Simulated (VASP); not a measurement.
# In16SO23 (a cell with a defect) in VASP: single point with PBE

Aim: the single point of In16SO23 (a cell with a defect) with PBE.

All numbers are computed with VASP 6.6.1; they aren't measurements. Logs are shortened: lines on timing, memory, paths and dates and some standing lists are left out, and cuts for length are marked.

## (1) The cell of the first run

The cell holds a defect, 40 atoms: a = 8.910 Å, b = 8.910 Å, c = 8.910 Å, α = 109.47°, β = 109.47°, γ = 109.47°.

## (2) Single point, PBE, collinear spin

Input file INCAR:

```
PREC     = Accurate       # precision mode
ENCUT    = 520            # plane-wave cutoff, eV
EDIFF    = 1E-6           # SCF threshold, eV
ISMEAR   = 0              # smearing method
SIGMA    = 0.01           # smearing width, eV
LREAL    = Auto         
LASPH    = True           # aspherical terms in the spheres
NELM     = 200            # most SCF steps
ALGO     = Normal         # electronic algorithm
ISIF     = 2              # what is computed and relaxed
LWAVE    = False          # write WAVECAR
LCHARG   = False          # write CHGCAR
ISPIN    = 2              # spin polarisation
MAGMOM   = 0 0 0 0 0 0 0 0 0.01 0 0 0 0 0 0 0 0.3 0.01 0.01 0 0.01 0 0.04 0.02 0.03 0 0.01 0.01 0 0.31 0.09 0 0 0 0 0 0.04 0.02 0.01 0.01 # initial moments
LORBIT   = 11             # projections on sites
NUPDOWN  = 1.0            # fixed moment
GGA      = PE             # functional
NELECT   = 351.0        
NBANDS   = 206            # bands
GGA_COMPAT= False
```

Input file KPOINTS:

```
Automatic mesh
0
Gamma
  1 1 1
  0.25 0.25 0.25
```

Input file POSCAR:

```
In16SO23
1.0
   -5.1442825144      5.1442825144      5.1442825144
    5.1442825144     -5.1442825144      5.1442825144
    5.1442825144      5.1442825144     -5.1442825144
In S O
16 1 23
Direct
    0.2810427750      0.5293520035      0.7480169613
    0.7133608252      0.4660498832      0.2501524128
    0.0064580322      0.5081607069      0.0039754761
   -0.0003813179      0.0028871110      0.4972582382
    0.7556630255      0.2858897791      0.5334999207
    0.2146270797      0.7094421746      0.4623654425
    0.8250616466      0.0756149370      0.7689085029
    0.2154747207      0.9649656531      0.2487831133
    0.5345829416      0.7515939693      0.2752862665
    0.7475771436      0.7768203784      0.0278649793
    0.4958418469     -0.0030137565     -0.0022678893
    0.4879739444      0.4709733448      0.4907993222
    0.2572150131      0.2183286699      0.9692330339
    0.4681381613      0.2453057812      0.7191809909
    0.9647019292      0.2485692819      0.2187732152
    0.0290276178      0.7506538286      0.7839994339
    0.5426345861      0.7896703804      0.5932155252
    0.7705688973      0.5390151330      0.5345936276
    0.5088223140      0.2340006164      0.9649754730
    0.7706697902      0.7276029050      0.2625834647
    0.2200878838      0.4494157546      0.4626750786
    0.2734417100      0.0102387610      0.0474205757
    0.4583273086      0.4679776409      0.2331063916
    0.9587734204      0.7294888825      0.9937106371
    0.7337117920      0.2245446714      0.2673891244
    0.9538904584      0.5023555243      0.2279909545
    0.2281635692      0.9640740327      0.5040259850
    0.0607159787      0.2869819810      0.0248663738
    0.0380288315      0.4916220558      0.7669106057
    0.7269043372      0.9891337724      0.9505186417
    0.2766626577      0.7376636505      0.2366590873
    1.0009631577      0.9628035394      0.7312300892
    0.7372337345      0.2761877636      0.7779025659
    0.2534657402      0.7688354476      0.7295123318
    0.2280480751      0.2708321287      0.7370338413
    0.4919756775      0.7631110013      0.0309992406
    0.0028741317      0.0394096241      0.2641924637
    0.7666779798      0.0383238002      0.4895476765
    0.5411443923      0.5261975607      0.7711783053
    0.4661497463      0.2166716118      0.4570215687
```

Potentials or basis: VASP PAW PBE potentials, release 64 (In_d, S, O).

Started as:

```console
$ cat potpaw_PBE.64/In_d/POTCAR potpaw_PBE.64/S/POTCAR potpaw_PBE.64/O/POTCAR > POTCAR
$ mpirun -np 1 vasp_std > vasp.out
```

OUTCAR:

```text
PREC = Accurate
   ENCUT = 520
   EDIFF = 1E-6
   ISMEAR = 0
   LREAL = Auto
   LASPH = True
   NELM = 200
   ISIF = 2
   ISPIN = 2
   LORBIT = 11
   NUPDOWN = 1.0
   GGA = PE
   NELECT = 351.0

 ion  position               nearest neighbor table
   1  0.281  0.529  0.748-  29 2.15  35 2.15  21 2.21  36 2.23  39 2.27  34 2.28  12 3.40  11 3.41
                            10 3.42   6 3.43  14 3.45  16 3.47   4 3.84   5 3.84   9 3.85   3 3.86
   2  0.713  0.466  0.250-  26 2.14  20 2.17  18 2.22  19 2.23  23 2.23  25 2.27  13 3.35  12 3.39
                             5 3.40   9 3.41  11 3.42  15 3.43   6 3.66  14 3.88  10 3.90  16 3.91
   3  0.006  0.508  0.004-  24 2.18  29 2.19  33 2.19  31 2.20  26 2.21  28 2.23   7 3.17   8 3.33
                             6 3.34  16 3.37   5 3.43  15 3.46  10 3.84   9 3.85   1 3.86  14 3.92
   4  1.000  0.003  0.497-  27 2.16  38 2.18  35 2.21  37 2.21  20 2.23  32 2.23   7 3.29   8 3.39
                             9 3.39  14 3.41  10 3.42  13 3.45   6 3.71  15 3.82   1 3.84   5 3.84
   5  0.756  0.286  0.533-  38 2.15  25 2.17  18 2.21  29 2.22  40 2.23  33 2.27   7 3.29  12 3.31
                            16 3.40   2 3.40   3 3.43  14 3.47  15 3.84   4 3.84   1 3.84  11 3.90
   6  0.215  0.709  0.462-  26 2.12  27 2.13  34 2.13  31 2.32  21 2.33  17 2.49   3 3.34  15 3.36
                             8 3.42   1 3.43   2 3.66   4 3.71  12 3.73   9 3.73  16 3.73  11 3.90
   7  0.825  0.076  0.769-  28 2.11  33 2.17  32 2.18  38 2.25  30 2.30  17 2.39   3 3.17  13 3.20
                             5 3.29   4 3.29  15 3.36   9 3.65  14 3.91  16 3.91
   8  0.215  0.965  0.249-  40 2.14  22 2.15  24 2.23  37 2.24  27 2.24  31 2.25   3 3.33   4 3.39
                            16 3.40   6 3.42  10 3.43  14 3.44  12 3.69  11 3.87   9 3.90  13 3.90
   9  0.535  0.752  0.275-  36 2.13  31 2.16  20 2.22  23 2.25  38 2.25  17 2.71  10 3.37   4 3.39
                             2 3.41  12 3.63   7 3.65   6 3.73  11 3.82   3 3.85   1 3.85  13 3.89
  10  0.748  0.777  0.028-  24 2.15  39 2.16  20 2.23  37 2.25  36 2.25  30 2.26   9 3.37   1 3.42
                             4 3.42   8 3.43  11 3.44  15 3.45  16 3.84   3 3.84  14 3.88   2 3.90
  11  0.496  0.997  0.998-  36 2.19  19 2.20  22 2.20  25 2.21  34 2.21  30 2.25  13 3.35  16 3.40
                             1 3.41  15 3.42   2 3.42  10 3.44   9 3.82  14 3.84   8 3.87   6 3.90
  12  0.488  0.471  0.491-  40 2.12  23 2.21  39 2.22  18 2.24  21 2.25  17 2.49  14 3.31   5 3.31
                             2 3.39   1 3.40   9 3.63   8 3.69   6 3.73  13 3.80  15 3.83  10 3.92
  13  0.257  0.218  0.969-  23 2.18  28 2.19  19 2.21  22 2.22  35 2.22  32 2.23   7 3.20   2 3.35
                            11 3.35  14 3.38  16 3.43   4 3.45  12 3.80   1 3.89   9 3.89   8 3.90
  14  0.468  0.245  0.719-  19 2.14  33 2.17  39 2.20  27 2.24  40 2.26  35 2.28  12 3.31  13 3.38
                             4 3.41   8 3.44   1 3.45   5 3.47  11 3.84   2 3.88  10 3.88   6 3.90
  15  0.965  0.249  0.219-  21 2.12  37 2.14  25 2.20  28 2.24  26 2.27  30 2.28   7 3.36   6 3.36
                            11 3.42   2 3.43  10 3.45   3 3.46   4 3.82  12 3.83   5 3.84   1 3.87
  16  0.029  0.751  0.784-  32 2.16  18 2.17  34 2.18  24 2.20  22 2.28  29 2.29   3 3.37   5 3.40
[... 23 lines left out ...]
  39  0.541  0.526  0.771-  10 2.16  14 2.20  12 2.22   1 2.27
  40  0.466  0.217  0.457-  12 2.12   8 2.14   5 2.23  14 2.26

  LATTYP: Found a body centered cubic cell.
 ALAT       =    10.2885650288

  Lattice vectors:

 A1 = (  -5.1442825144,   5.1442825144,   5.1442825144)
 A2 = (   5.1442825144,  -5.1442825144,   5.1442825144)
 A3 = (   5.1442825144,   5.1442825144,  -5.1442825144)

Analysis of symmetry for initial positions (statically):
=====================================================================
 Subroutine PRICEL returns:
 Original cell was already a primitive cell.

 Routine SETGRP: Setting up the symmetry group for a
 body centered cubic supercell.

 Subroutine GETGRP returns: Found  1 space group operations
 (whereof  1 operations were pure point group operations)
 out of a pool of 48 trial point group operations.

The static configuration has the point symmetry C_1 .

Analysis of symmetry for dynamics (positions and initial velocities):
=====================================================================
 Subroutine PRICEL returns:
 Original cell was already a primitive cell.

 Routine SETGRP: Setting up the symmetry group for a
 body centered cubic supercell.

 Subroutine GETGRP returns: Found  1 space group operations
 (whereof  1 operations were pure point group operations)
 out of a pool of 48 trial point group operations.

The dynamic configuration has the point symmetry C_1 .

Analysis of structural, dynamic, and magnetic symmetry:
[... 162 lines left out ...]
   NELM   =    200;   NELMIN=  2; NELMDL= -5     # of ELM steps
   EDIFF  = 0.1E-05   stopping-criterion for ELM
   LREAL  =      T    real-space projection
   EDIFFG = 0.1E-04   stopping-criterion for IOM
   NSW    =      0    number of steps for IOM
   IBRION =     -1    ionic relax: 0-MD 1-quasi-New 2-CG
   NFREE  =      0    steps in history (QN), initial steepest desc. (CG)
   ISIF   =      2    stress and relaxation
   ISYM   =      2    0-nonsym 1-usesym 2-fastsym
   POTIM  = 0.5000    time-step for ionic-motion
   TEBEG  =    0.0;   TEEND  =   0.0 temperature during run
   PSTRESS=    0.0 pullay stress
   NELECT =     351.0000    total number of electrons
   NUPDOWN=       1.0000    fix difference up-down
   EMIN   =  10.00;   EMAX   =-10.00  energy-range for DOS
   EFERMI =   0.00;   METHOD = LEGACY
   ISMEAR =     0;   SIGMA  =   0.01  broadening in eV -4-tet -1-fermi 0-gaus
   EFERMI_NEDOS =   21; number of points for ismear=-14 and -15
   IALGO  =     38    algorithm
   IMIX   =      4    mixing-type and parameters
     AMIX     =   0.40;   BMIX     =  1.00
     AMIX_MAG =   1.60;   BMIX_MAG =  1.00
  volume/ion in A,a.u.               =      13.61        91.87
  Fermi-wavevector in a.u.,A,eV,Ry     =   1.414162  2.672378 27.209655  1.999853
  Thomas-Fermi vector in A             =   2.535732
   LORBIT       =     11    0 simple, 1 ext, 2 COOP (PROOUT), +10 PAW based schemes
   GGA     = PE    functional components
   LHFCALC =     F    Hartree Fock is set to
   AEXX    =    0.0000 exact exchange contribution
   IVDW    =     0    specifies the selected vdW correction
   LEPSILON=     F    determine dielectric tensor
   LRPA    =     F    only Hartree local field effects (RPA)
 spin polarized calculation
 Gauss-broadening in eV      SIGMA  =   0.01
  energy-cutoff  :      520.00
  volume of cell :      544.55
 maximum number of plane-waves:     14672
 NGX is ok and might be reduce to    70
   NGX = 33   NGY = 33   NGZ = 33

 number of electron     351.0000010 magnetization       1.0000063

 Free energy of the ion-electron system (eV)
  ---------------------------------------------------
  ext. energy  EPLUGINS =         0.00000000
  ---------------------------------------------------
  free energy    TOTEN  =      -225.12013016 eV

  energy without entropy =     -225.12013016  energy(sigma->0) =     -225.12013016

 E-fermi :   5.4168     XC(G=0): -10.8150

 val. band max:        5.2889555768   @ k =   0.2500   0.2500   0.2500
 cond. band min:       5.8284459871   @ k =   0.2500   0.2500   0.2500
 fundamental gap:      0.5394904103
 Fermi energy:         5.3323013221

 spin component 1

 k-point     1 :       0.2500    0.2500    0.2500
  band No.  band energies     occupation
      1     -12.2102      1.00000
      2     -12.1465      1.00000
      3     -12.0792      1.00000
      4     -12.0443      1.00000
      5     -11.8330      1.00000
      6     -11.7916      1.00000
[... 179 lines left out ...]
    186      10.9597      0.00000
    187      11.0000      0.00000
 Fermi energy:         5.4168197796

 spin component 2

 k-point     1 :       0.2500    0.2500    0.2500
  band No.  band energies     occupation
      1     -12.1715      1.00000
      2     -12.1205      1.00000
      3     -12.0545      1.00000
      4     -11.9950      1.00000
      5     -11.8130      1.00000
      6     -11.7678      1.00000
[... 179 lines left out ...]
    186      10.9795      0.00000
    187      11.0130      0.00000
 [bands above 187 left out]

------------------------ aborting loop because EDIFF is reached ----------------------------------------

  FORCE on cell =-STRESS in cart. coord.  units (eV):
  Direction    XX          YY          ZZ          XY          YZ          ZX
  --------------------------------------------------------------------------------------
  -------------------------------------------------------------------------------------
  Total       -1.1280019     -0.8488519      5.8150436     -1.2973899      1.7790067      2.3537912
  in kB       -3.3188376     -2.4975150     17.1091774     -3.8172154      5.2342414      6.9253877
  external PRESSURE =       3.7642749 kB  Pullay stress =       0.0000000 kB

 VOLUME and BASIS-vectors are now :
 -----------------------------------------------------------------------------
  energy-cutoff  :      520.00
  volume of cell :      544.55
      direct lattice vectors                 reciprocal lattice vectors
    -5.144282514  5.144282514  5.144282514     0.000000000  0.097195284  0.097195284
     5.144282514 -5.144282514  5.144282514     0.097195284  0.000000000  0.097195284
     5.144282514  5.144282514 -5.144282514     0.097195284  0.097195284  0.000000000

 POSITION                                       TOTAL-FORCE (eV/Angst)
 -----------------------------------------------------------------------------------
      5.12538      2.57064      0.32089         0.000180     -0.001316      0.005930
      0.01462      2.55909      4.78037        -0.000926     -0.003763      0.002277
      2.60135     -2.56045      2.62689         0.000575      0.009364     -0.005180
     -2.56943      7.68551      2.59914         0.004064     -0.010581      0.003569
      0.32783      5.16112      2.61357        -0.008637      0.007521     -0.008596
      4.92401     -0.16693      2.37513        -0.028870      0.032940      0.001436
[... 32 lines left out ...]
      3.89027      4.04405      1.52355         0.003034      0.002524      0.016984
      1.06766      3.63443      1.16158        -0.020365      0.015395     -0.006912
 -----------------------------------------------------------------------------------
    total drift:                               -0.001249      0.016435     -0.017957

  FREE ENERGIE OF THE ION-ELECTRON SYSTEM (eV)
  ---------------------------------------------------
  free  energy   TOTEN  =      -225.1201301649 eV

  energy  without entropy=     -225.1201301649  energy(sigma->0) =     -225.12013016

 total charge

# of ion       s       p       d       tot
------------------------------------------
    1        0.633   0.609  10.038  11.280
    2        0.634   0.614  10.041  11.289
    3        0.635   0.622  10.053  11.309
    4        0.634   0.615  10.049  11.298
    5        0.635   0.616  10.042  11.293
    6        0.658   0.656  10.043  11.357
[... 32 lines left out ...]
   39        1.567   3.420   0.000   4.987
   40        1.567   3.435   0.000   5.002
--------------------------------------------------
tot         47.657  90.966 160.651 299.274

 magnetization (x)

# of ion       s       p       d       tot
------------------------------------------
    1       -0.000   0.000   0.000   0.000
    2       -0.001  -0.001   0.001  -0.001
    3       -0.001  -0.000   0.001   0.001
    4       -0.000  -0.000   0.001  -0.000
    5       -0.001  -0.000   0.001   0.001
    6       -0.001  -0.002   0.001  -0.002
[... 32 lines left out ...]
   39        0.000   0.008   0.000   0.009
   40        0.000   0.004   0.000   0.004
--------------------------------------------------
tot          0.002   0.758   0.029   0.790
```

It took 29 min on 1 thread of Intel Xeon 8259CL, shared host; peak memory 1 GiB.

Results:

```yaml
Free_energy: -225.1201 eV
Largest_force: 0.062 eV/Å
Net_moment: 1.00 μB per cell
Site_moments: In +0.00, -0.00, +0.01 (each value once); S +0.26; O +0.01, +0.00, +0.04, +0.03, +0.25, +0.07 (each value once) μB
Valence_electrons_inside_the_program's_atomic_spheres: In 11.28, 11.29, 11.31, 11.30, 11.36, 11.41, 11.27, 11.33 (each value once); S 3.76; O 4.99, 4.98, 4.97, 5.00, 4.93 (each value once)
```

Forces in eV/Å, atoms in the order of the input:
```
In   0.000 -0.001  0.006
In  -0.001 -0.004  0.002
In   0.001  0.009 -0.005
In   0.004 -0.011  0.004
In  -0.009  0.008 -0.009
In  -0.029  0.033  0.001
In  -0.025 -0.029 -0.049
In   0.000 -0.002  0.001
In   0.021  0.023 -0.021
In  -0.001 -0.001 -0.007
In  -0.002 -0.002 -0.008
In   0.033 -0.041  0.011
In   0.001  0.002  0.001
In  -0.009 -0.003 -0.007
In   0.005  0.001  0.011
In   0.007  0.011 -0.008
S    0.008  0.008  0.028
O    0.007 -0.007  0.012
O   -0.006  0.011  0.011
O   -0.007  0.013  0.010
O   -0.003 -0.003 -0.006
O    0.006 -0.001  0.001
O    0.011 -0.007 -0.004
O   -0.001 -0.013 -0.006
O    0.001  0.000 -0.005
O   -0.006 -0.015 -0.003
O    0.003  0.005  0.010
O    0.019  0.023  0.009
O    0.001 -0.002  0.001
O   -0.001 -0.004  0.009
O    0.006  0.007  0.000
O   -0.019 -0.001 -0.009
O    0.013 -0.011 -0.008
O    0.000  0.002  0.016
O    0.001  0.001 -0.009
O   -0.001 -0.011  0.002
O   -0.007  0.004  0.000
O   -0.006 -0.012  0.005
O    0.003  0.003  0.017
O   -0.020  0.015 -0.007
```

Caveat: the k points lie up to 0.86 Å⁻¹ apart, too coarse for converged energies, forces and pressures; the cell carries a net charge on a neutralising background, which shifts energy and pressure; the cell is charged against a uniform background, so pressure and absolute levels hang on convention; spin-orbit coupling is left out, which moves the levels of the heavy elements; the total moment is fixed, so each spin has its own Fermi level and the state may be an excited one.
